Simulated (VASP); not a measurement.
## BaTiO3: optical spectrum

Aim: the dielectric function of BaTiO3 for independent particles, and its static limit with local fields. The cell has space group P4/mmm. Within 0.03 Å the cell has the higher symmetry Pm-3m, so small anisotropies below come from that deviation of the entry. The start is a cell from a database of measured crystal structures.

Method: PBE, no spin polarisation; plane waves and PAW (Ba_sv_GW, Ti_sv, O), in VASP 6.6.1.

**1. The starting structure**

It takes space group P4/mmm (No. 123, tetragonal). Conventional cell: a = 4.000 Å, b = 4.000 Å, c = 4.018 Å, α = 90.00°, β = 90.00°, γ = 90.00°. Ba has 12 O at 2.83 Å nearest. Nearest to Ti lie 6 O at 2.00 to 2.01 Å. Nearest to O lie 2 Ti at 2.00 Å and 4 Ba at 2.83 Å. O has 2 Ti at 2.01 Å and 4 Ba at 2.83 Å nearest. Farther neighbours and most contacts between anions are not listed.

Coordinates:

```cif
data_structure
_symmetry_space_group_name_H-M 'P4/mmm'
_symmetry_Int_Tables_number 123
_cell_length_a 3.9998
_cell_length_b 3.9998
_cell_length_c 4.0180
_cell_angle_alpha 90.000
_cell_angle_beta 90.000
_cell_angle_gamma 90.000
_cell_volume 64.28
loop_
_atom_site_label
_atom_site_type_symbol
_atom_site_symmetry_multiplicity
_atom_site_Wyckoff_symbol
_atom_site_fract_x
_atom_site_fract_y
_atom_site_fract_z
_atom_site_occupancy
Ba1 Ba 1 a 0.00000 0.00000 0.00000 1
Ti1 Ti 1 d 0.50000 0.50000 0.50000 1
O1 O 2 e 0.00000 0.50000 0.50000 1
O2 O 1 c 0.50000 0.50000 0.00000 1
```

**2. Ground state**

The ground state comes first.

Contents of INCAR:

```
SYSTEM = BaTiO3
PREC = Accurate
ENCUT = 520
EDIFF = 1E-07
NELM = 100
ISMEAR = 0
SIGMA = 0.05
LREAL = .FALSE.
ALGO = Normal
GGA = PE
NBANDS = 26
LASPH = .TRUE.
LORBIT = 11
LWAVE = .FALSE.
LCHARG = .FALSE.
KPAR = 4
```

Contents of POSCAR:

```
BaTiO3
1.0
    3.9998000000      0.0000000000      0.0000000000
    0.0000000000      3.9998000000      0.0000000000
    0.0000000000      0.0000000000      4.0180000000
Ba Ti O
1 1 3
Direct
    0.0000000000      0.0000000000      0.0000000000
    0.5000000000      0.5000000000      0.5000000000
    0.0000000000      0.5000000000      0.5000000000
    0.5000000000      0.0000000000      0.5000000000
    0.5000000000      0.5000000000      0.0000000000
```

Contents of KPOINTS:

```
Automatic mesh
0
Gamma
6 6 6
0 0 0
```

PAW data sets: Ba_sv_GW, Ti_sv and O (PBE family, release 64).

The run is started by

```console
$ mpirun -np 4 vasp_std
```

The log of the run:

```text
[banner, memory and clock lines left out]
running    4 mpi-ranks, on    1 nodes
 distrk:  each k-point on    1 cores,    4 groups
 distr:  one band on    1 cores,    1 groups

 POSCAR found type information on POSCAR BaTiO
 POSCAR found :  3 types and       5 ions
 LDA part: xc-table for (Slater+PW92), standard interpolation
 POSCAR, INCAR and KPOINTS ok, starting setup
 FFT: planning ... GRIDC
 FFT: planning ... GRID_SOFT
 FFT: planning ... GRID
 WAVECAR not read
 entering main loop
       N       E                     dE             d eps       ncg     rms          rms(c)
DAV:   1     0.562870602334E+03    0.56287E+03   -0.19312E+04  2088   0.175E+03
DAV:   2     0.529583459191E+02   -0.50991E+03   -0.50028E+03  2416   0.575E+02
DAV:   3    -0.476544006258E+02   -0.10061E+03   -0.96327E+02  3622   0.227E+02
DAV:   4    -0.525795069715E+02   -0.49251E+01   -0.49136E+01  3424   0.536E+01
DAV:   5    -0.528943255534E+02   -0.31482E+00   -0.31469E+00  3440   0.967E+00    0.228E+01
DAV:   6    -0.416071848975E+02    0.11287E+02   -0.68549E+01  2848   0.719E+01    0.904E+00
DAV:   7    -0.416883666251E+02   -0.81182E-01   -0.14230E+01  3234   0.328E+01    0.682E+00
DAV:   8    -0.415515304312E+02    0.13684E+00   -0.61727E-01  2888   0.716E+00    0.444E+00
DAV:   9    -0.415158776651E+02    0.35653E-01   -0.56168E-01  3304   0.698E+00    0.158E+00
DAV:  10    -0.415062953868E+02    0.95823E-02   -0.18305E-01  2998   0.392E+00    0.618E-01
DAV:  11    -0.415026752018E+02    0.36202E-02   -0.44131E-02  2782   0.145E+00    0.502E-01
DAV:  12    -0.415009757454E+02    0.16995E-02   -0.20780E-02  2494   0.154E+00    0.185E-01
DAV:  13    -0.415003951919E+02    0.58055E-03   -0.18383E-03  3068   0.489E-01    0.807E-02
DAV:  14    -0.415003204022E+02    0.74790E-04   -0.16338E-04  3004   0.109E-01    0.409E-02
DAV:  15    -0.415002967475E+02    0.23655E-04   -0.19733E-04  3364   0.126E-01    0.196E-02
DAV:  16    -0.415002935507E+02    0.31968E-05   -0.21786E-05  2818   0.451E-02    0.107E-02
DAV:  17    -0.415002928423E+02    0.70841E-06   -0.86900E-06  3054   0.221E-02    0.112E-03
DAV:  18    -0.415002928775E+02   -0.35191E-07   -0.27717E-07  2016   0.542E-03
   1 F= -.41500293E+02 E0= -.41500293E+02  d E =-.430540E-19
```

It took 29 s on 4 MPI ranks of AMD EPYC 7R43, shared host; peak memory 0.81 GiB; 1.9 min of CPU time.

Lines that name or quote the potential files are left out of all logs, and their timing lines are given in words.

From OUTCAR (step 2):

```text
ion  position               nearest neighbor table
   1  0.000  0.000  0.000-
   2  0.500  0.500  0.500-   3 2.00   4 2.00   4 2.00   3 2.00   5 2.01   5 2.01
   3  0.000  0.500  0.500-   2 2.00   2 2.00
   4  0.500  0.000  0.500-   2 2.00   2 2.00
   5  0.500  0.500  0.000-   2 2.01   2 2.01

  LATTYP: Found a simple tetragonal cell.
 ALAT       =     3.9998000000
 C/A-ratio  =     1.0045502275

 Subroutine GETGRP returns: Found 16 space group operations
 (whereof 16 operations were pure point group operations)

The static configuration has the point symmetry D_4h.

 Found     40 irreducible k-points:

   k-points           NKPTS =     40   k-points in BZ     NKDIM =     40   number of bands    NBANDS=     26

   dimension x,y,z NGX =    30 NGY =   30 NGZ =   30
   dimension x,y,z NGXF=    60 NGYF=   60 NGZF=   60

   ENCUT  =  520.0 eV  38.22 Ry    6.18 a.u.   7.44  7.44  7.47*2*pi/ulx,y,z

   NELECT =      40.0000    total number of electrons

 k-points in reciprocal lattice and weights: Automatic mesh
   0.00000000  0.00000000  0.00000000       0.005
   0.16666667  0.00000000  0.00000000       0.019
   0.33333333  0.00000000  0.00000000       0.019
   0.50000000  0.00000000  0.00000000       0.009
   0.16666667  0.16666667  0.00000000       0.019
   0.33333333  0.16666667  0.00000000       0.037
   0.50000000  0.16666667  0.00000000       0.019
   0.33333333  0.33333333  0.00000000       0.019
   0.50000000  0.33333333  0.00000000       0.019
[...]
0.50000000  0.33333333  0.50000000       0.019
   0.50000000  0.50000000  0.50000000       0.005

 average (electrostatic) potential at core
       1 -77.8330       2 -75.4017       3 -68.0877       4 -68.0877       5 -68.0631

 E-fermi :   5.7007

 k-point     1 :       0.0000    0.0000    0.0000
  band No.  band energies     occupation
    ...
     16       4.2918      2.00000
     17       4.2918      2.00000
     18       5.2786      2.00000
     19       5.2838      2.00000
     20       5.2838      2.00000
     21       7.1745      0.00000
     22       7.1745      0.00000
     23       7.1827      0.00000
     24       9.2970      0.00000
     25       9.3310      0.00000
    ...

 k-point     2 :       0.1667    0.0000    0.0000
  band No.  band energies     occupation
    ...
     16       4.0125      2.00000
     17       4.0772      2.00000
     18       4.6625      2.00000
     19       5.0958      2.00000
     20       5.0994      2.00000
     21       7.2056      0.00000
     22       7.6899      0.00000
     23       7.6963      0.00000
     24       9.3065      0.00000
     25      10.0096      0.00000
    ...

 k-point     3 :       0.3333    0.0000    0.0000
  band No.  band energies     occupation
    ...
     16       3.6677      2.00000
     17       3.7028      2.00000
     18       3.8263      2.00000
     19       4.8276      2.00000
     20       4.8300      2.00000
     21       7.2696      0.00000
     22       8.5261      0.00000
     23       8.5298      0.00000
     24       9.3091      0.00000
     25      10.9605      0.00000
    ...

  Total        0.8998576      0.8998576      0.5544836      0.0000000     -0.0000000      0.0000000
  in kB       22.4283778     22.4283778     13.8201525      0.0000000     -0.0000000      0.0000000
  external PRESSURE =      19.5589694 kB  Pullay stress =       0.0000000 kB

  energy-cutoff  :      520.00
  volume of cell :       64.28
      direct lattice vectors                 reciprocal lattice vectors
     3.999800000  0.000000000  0.000000000     0.250012501  0.000000000  0.000000000
     0.000000000  3.999800000  0.000000000     0.000000000  0.250012501  0.000000000
     0.000000000  0.000000000  4.018000000     0.000000000  0.000000000  0.248880040

 POSITION                                       TOTAL-FORCE (eV/Angst)
 -----------------------------------------------------------------------------------
      0.00000      0.00000      0.00000         0.000000      0.000000      0.000000
      1.99990      1.99990      2.00900         0.000000      0.000000      0.000000
      0.00000      1.99990      2.00900         0.000000      0.000000      0.000000
      1.99990      0.00000      2.00900         0.000000      0.000000      0.000000
      1.99990      1.99990      0.00000         0.000000      0.000000      0.000000
 -----------------------------------------------------------------------------------
    total drift:                                0.000000      0.000000     -0.000000

  FREE ENERGIE OF THE ION-ELECTRON SYSTEM (eV)
  ---------------------------------------------------
  free  energy   TOTEN  =       -41.5002928775 eV

  energy  without entropy=      -41.5002928775  energy(sigma->0) =      -41.50029288

 total charge
# of ion       s       p       d       f       tot
--------------------------------------------------
    1        1.800   4.582   0.119   0.026   6.528
    2        2.209   6.267   1.693   0.000  10.169
    3        1.564   3.464   0.000   0.000   5.028
    4        1.564   3.464   0.000   0.000   5.028
    5        1.564   3.462   0.000   0.000   5.026
--------------------------------------------------
tot          8.701  21.240   1.812   0.026  31.779

[... 3 further parts left out ...]
```

The gap is read on the k-mesh alone, so it is an upper bound where the band edges lie off the mesh.

This step gave:

* free energy (TOTEN): -41.50 eV
* Fermi energy: 5.701 eV
* pressure: 1.956 GPa
* gap on the k-mesh: 1.773 eV
* least direct gap on the k-mesh: 1.891 eV

The cell has a gap of 1.77 eV on this mesh. Spin-orbit coupling is left out, which can shift or reorder these edges.

**3. Spectrum**

LOPTICS sums the direct transitions; the mesh is finer and NBANDS larger than for the ground state.

Edit INCAR of step 2 so:

```diff
@@ -10,5 +10,4 @@
 GGA = PE
-NBANDS = 26
+NBANDS = 48
 LASPH = .TRUE.
-LORBIT = 11
 LWAVE = .FALSE.
@@ -16 +15,4 @@
 KPAR = 4
+LOPTICS = .TRUE.
+NEDOS = 2000
+CSHIFT = 0.2
```

POSCAR is that of step 2.

Contents of KPOINTS:

```
Automatic mesh
0
Gamma
8 8 8
0 0 0
```

The run is started by

```console
$ mpirun -np 4 vasp_std
```

The log of the run:

```text
[... set-up lines as in an earlier step ...]
 entering main loop
       N       E                     dE             d eps       ncg     rms          rms(c)
DAV:   1     0.494432473666E+03    0.49443E+03   -0.16895E+04  7296   0.947E+02
DAV:   2     0.903483566550E+01   -0.48540E+03   -0.43776E+03  7368   0.327E+02
DAV:   3    -0.490704855499E+02   -0.58105E+02   -0.56447E+02  9064   0.115E+02
DAV:   4    -0.527937339022E+02   -0.37232E+01   -0.36722E+01 11960   0.269E+01
DAV:   5    -0.528983058992E+02   -0.10457E+00   -0.10452E+00  9168   0.335E+00    0.228E+01
DAV:   6    -0.421186805925E+02    0.10780E+02   -0.27038E+01  9960   0.389E+01    0.964E+00
DAV:   7    -0.417289246409E+02    0.38976E+00   -0.75973E+00  8512   0.166E+01    0.694E+00
DAV:   8    -0.416282076072E+02    0.10072E+00   -0.41627E-01  9584   0.370E+00    0.531E+00
DAV:   9    -0.415795561727E+02    0.48651E-01   -0.76726E-01  9248   0.547E+00    0.250E+00
DAV:  10    -0.415216881254E+02    0.57868E-01   -0.19823E-01  8888   0.248E+00    0.122E+00
DAV:  11    -0.415048361046E+02    0.16852E-01   -0.16179E-02  9712   0.828E-01    0.576E-01
DAV:  12    -0.415016115062E+02    0.32246E-02   -0.17713E-02 10272   0.792E-01    0.266E-01
DAV:  13    -0.415009613224E+02    0.65018E-03   -0.21401E-03  8752   0.321E-01    0.145E-01
DAV:  14    -0.415009424372E+02    0.18885E-04   -0.20617E-04 10704   0.800E-02    0.450E-02
DAV:  15    -0.415009319399E+02    0.10497E-04   -0.24363E-05  8784   0.220E-02    0.215E-02
DAV:  16    -0.415009310526E+02    0.88730E-06   -0.24344E-06 10008   0.882E-03    0.152E-02
DAV:  17    -0.415009290579E+02    0.19948E-05   -0.28816E-06  9136   0.907E-03    0.522E-03
DAV:  18    -0.415009289785E+02    0.79359E-07   -0.59194E-07 10232   0.359E-03
   1 F= -.41500929E+02 E0= -.41500929E+02  d E =-.588502E-11
 optical routines
 imaginary and real dielectric function
 recalculating local potential from charge density
 direction            1
 direction            2
 direction            3
```

The job ended after 80 s (4 MPI ranks; peak memory 2.2 GiB; 5.3 min of CPU time).

OUTCAR, selected parts (step 3):

```text
The static configuration has the point symmetry D_4h.

 Found     75 irreducible k-points:

   k-points           NKPTS =     75   k-points in BZ     NKDIM =     75   number of bands    NBANDS=     48

   NELECT =      40.0000    total number of electrons

 E-fermi :   5.6061

 k-point     1 :       0.0000    0.0000    0.0000
  band No.  band energies     occupation
    ...
     16       4.2916      2.00000
     17       4.2916      2.00000
     18       5.2785      2.00000
     19       5.2837      2.00000
     20       5.2837      2.00000
     21       7.1754      0.00000
     22       7.1754      0.00000
     23       7.1836      0.00000
     24       9.2981      0.00000
     25       9.3320      0.00000
    ...

 k-point     2 :       0.1250    0.0000    0.0000
  band No.  band energies     occupation
    ...
     16       4.1176      2.00000
     17       4.1632      2.00000
     18       4.8929      2.00000
     19       5.1640      2.00000
     20       5.1684      2.00000
     21       7.1936      0.00000
     22       7.4906      0.00000
     23       7.4977      0.00000
     24       9.3068      0.00000
     25       9.7536      0.00000
    ...

  Total        0.8975336      0.8975336      0.5521775      0.0000000      0.0000000      0.0000000
  in kB       22.3704543     22.3704543     13.7626724      0.0000000      0.0000000      0.0000000
  external PRESSURE =      19.5011936 kB  Pullay stress =       0.0000000 kB

  FREE ENERGIE OF THE ION-ELECTRON SYSTEM (eV)
  ---------------------------------------------------
  free  energy   TOTEN  =       -41.5009289785 eV

  energy  without entropy=      -41.5009289785  energy(sigma->0) =      -41.50092898

 plasma frequency squared (from intraband transitions) (eV^2)
  --------------------------------------------------------------------------------------
       0.000       0.000      -0.000
       0.000       0.000       0.000
      -0.000       0.000       0.000

[... 7 parts as in an earlier step ...]

[... 6 further parts left out ...]
```

These are independent-particle spectra without excitons or local fields, and fine structure depends on the mesh and on CSHIFT.

Numbers from this step:

* Fermi energy: 5.606 eV
* pressure: 1.950 GPa
* gap on the k-mesh: 1.774 eV
* least direct gap on the k-mesh: 1.892 eV

Absorption under the direct gap is the tail of the CSHIFT broadening, and fine structure depends on the mesh. The imaginary dielectric function by photon energy; read off at these points:

| photon energy (eV) | xx | zz |
| --- | --- | --- |
| 0.00 | 0 | 0 |
| 0.50 | 0.0607 | 0.0606 |
| 1.00 | 0.144 | 0.144 |
| 1.50 | 0.323 | 0.325 |
| 2.00 | 1.06 | 1.07 |
| 2.50 | 2.54 | 2.54 |
| 3.00 | 4.26 | 4.24 |
| 3.50 | 5.53 | 5.50 |
| 4.00 | 7.97 | 7.82 |
| 4.50 | 5.86 | 5.79 |
| 5.00 | 4.02 | 4.04 |
| 5.50 | 2.93 | 2.97 |
| 6.00 | 3.12 | 3.13 |
| 6.50 | 3.26 | 3.25 |
| 7.00 | 4.31 | 4.37 |
| 7.17 | 4.38 | 4.37 |
| 7.50 | 3.90 | 3.81 |
| 8.00 | 3.60 | 3.50 |
| 8.50 | 4.65 | 4.57 |
| 9.00 | 4.71 | 4.71 |
| 9.10 | 4.74 | 4.74 |
| 9.50 | 4.15 | 4.17 |
| 10.00 | 4.17 | 4.13 |
| 10.50 | 4.09 | 4.11 |
| 11.00 | 3.13 | 3.13 |
| 11.50 | 2.88 | 2.90 |
| 12.00 | 2.35 | 2.38 |
| 12.50 | 1.62 | 1.64 |
| 13.00 | 1.28 | 1.28 |
| 13.50 | 1.05 | 1.06 |
| 14.00 | 0.906 | 0.920 |
| 14.50 | 0.671 | 0.662 |
| 15.00 | 0.748 | 0.711 |
| 15.50 | 1.21 | 1.18 |
| 16.00 | 1.42 | 1.39 |
| 16.50 | 1.48 | 1.46 |
| 17.00 | 2.06 | 2.07 |
| 17.50 | 2.73 | 2.81 |
| 18.00 | 3.81 | 3.89 |
| 18.38 | 4.15 | 4.19 |
| 18.50 | 4.09 | 4.11 |
| 19.00 | 4.10 | 4.10 |
| 19.50 | 3.09 | 3.11 |
| 20.00 | 2.33 | 2.33 |
| 20.50 | 1.88 | 1.87 |
| 21.00 | 1.86 | 1.86 |
| 21.50 | 1.68 | 1.69 |
| 22.00 | 1.29 | 1.27 |
| 22.50 | 1.13 | 1.13 |
| 23.00 | 0.959 | 0.942 |
| 23.50 | 0.796 | 0.774 |
| 24.00 | 0.548 | 0.557 |
| 24.50 | 0.404 | 0.403 |

Real dielectric function against photon energy:

```
photon energy (eV)       xx      zz
                 0     6.75    6.73
                 1     7.07    7.05
                 2     8.35    8.32
                 3     8.71    8.64
                 4     5.08    5.09
                 5     2.00    2.00
                 6     3.16    3.16
                 7     3.16    3.11
                 8     2.66    2.73
                 9     1.76    1.82
                10    0.616   0.627
                11   0.0188  0.0476
                12   -0.643  -0.618
                13  0.00957  0.0163
                14    0.612   0.596
                15     1.50    1.48
                16     1.84    1.88
                17     2.46    2.54
                18     1.78    1.79
                19   -0.186  -0.259
                20    -1.14   -1.13
                21   -0.758  -0.771
                22   -0.869  -0.886
                23   -0.771  -0.763
                24   -0.628  -0.615
```

(Part 1 of 2 ends here.)

[Lines on the potential files, build, host, timing and source positions are cut from VASP's logs without a mark.]

[Logs are printed without paths, hosts, clocks, repeated set-up lines and the standing remarks that a program may print on its own settings, such as how far it seeks lower states.]

[Hosts, paths, dates, database ids (printed as entryN), source tags and the programs' standing remarks are cut or masked in the printed files.]
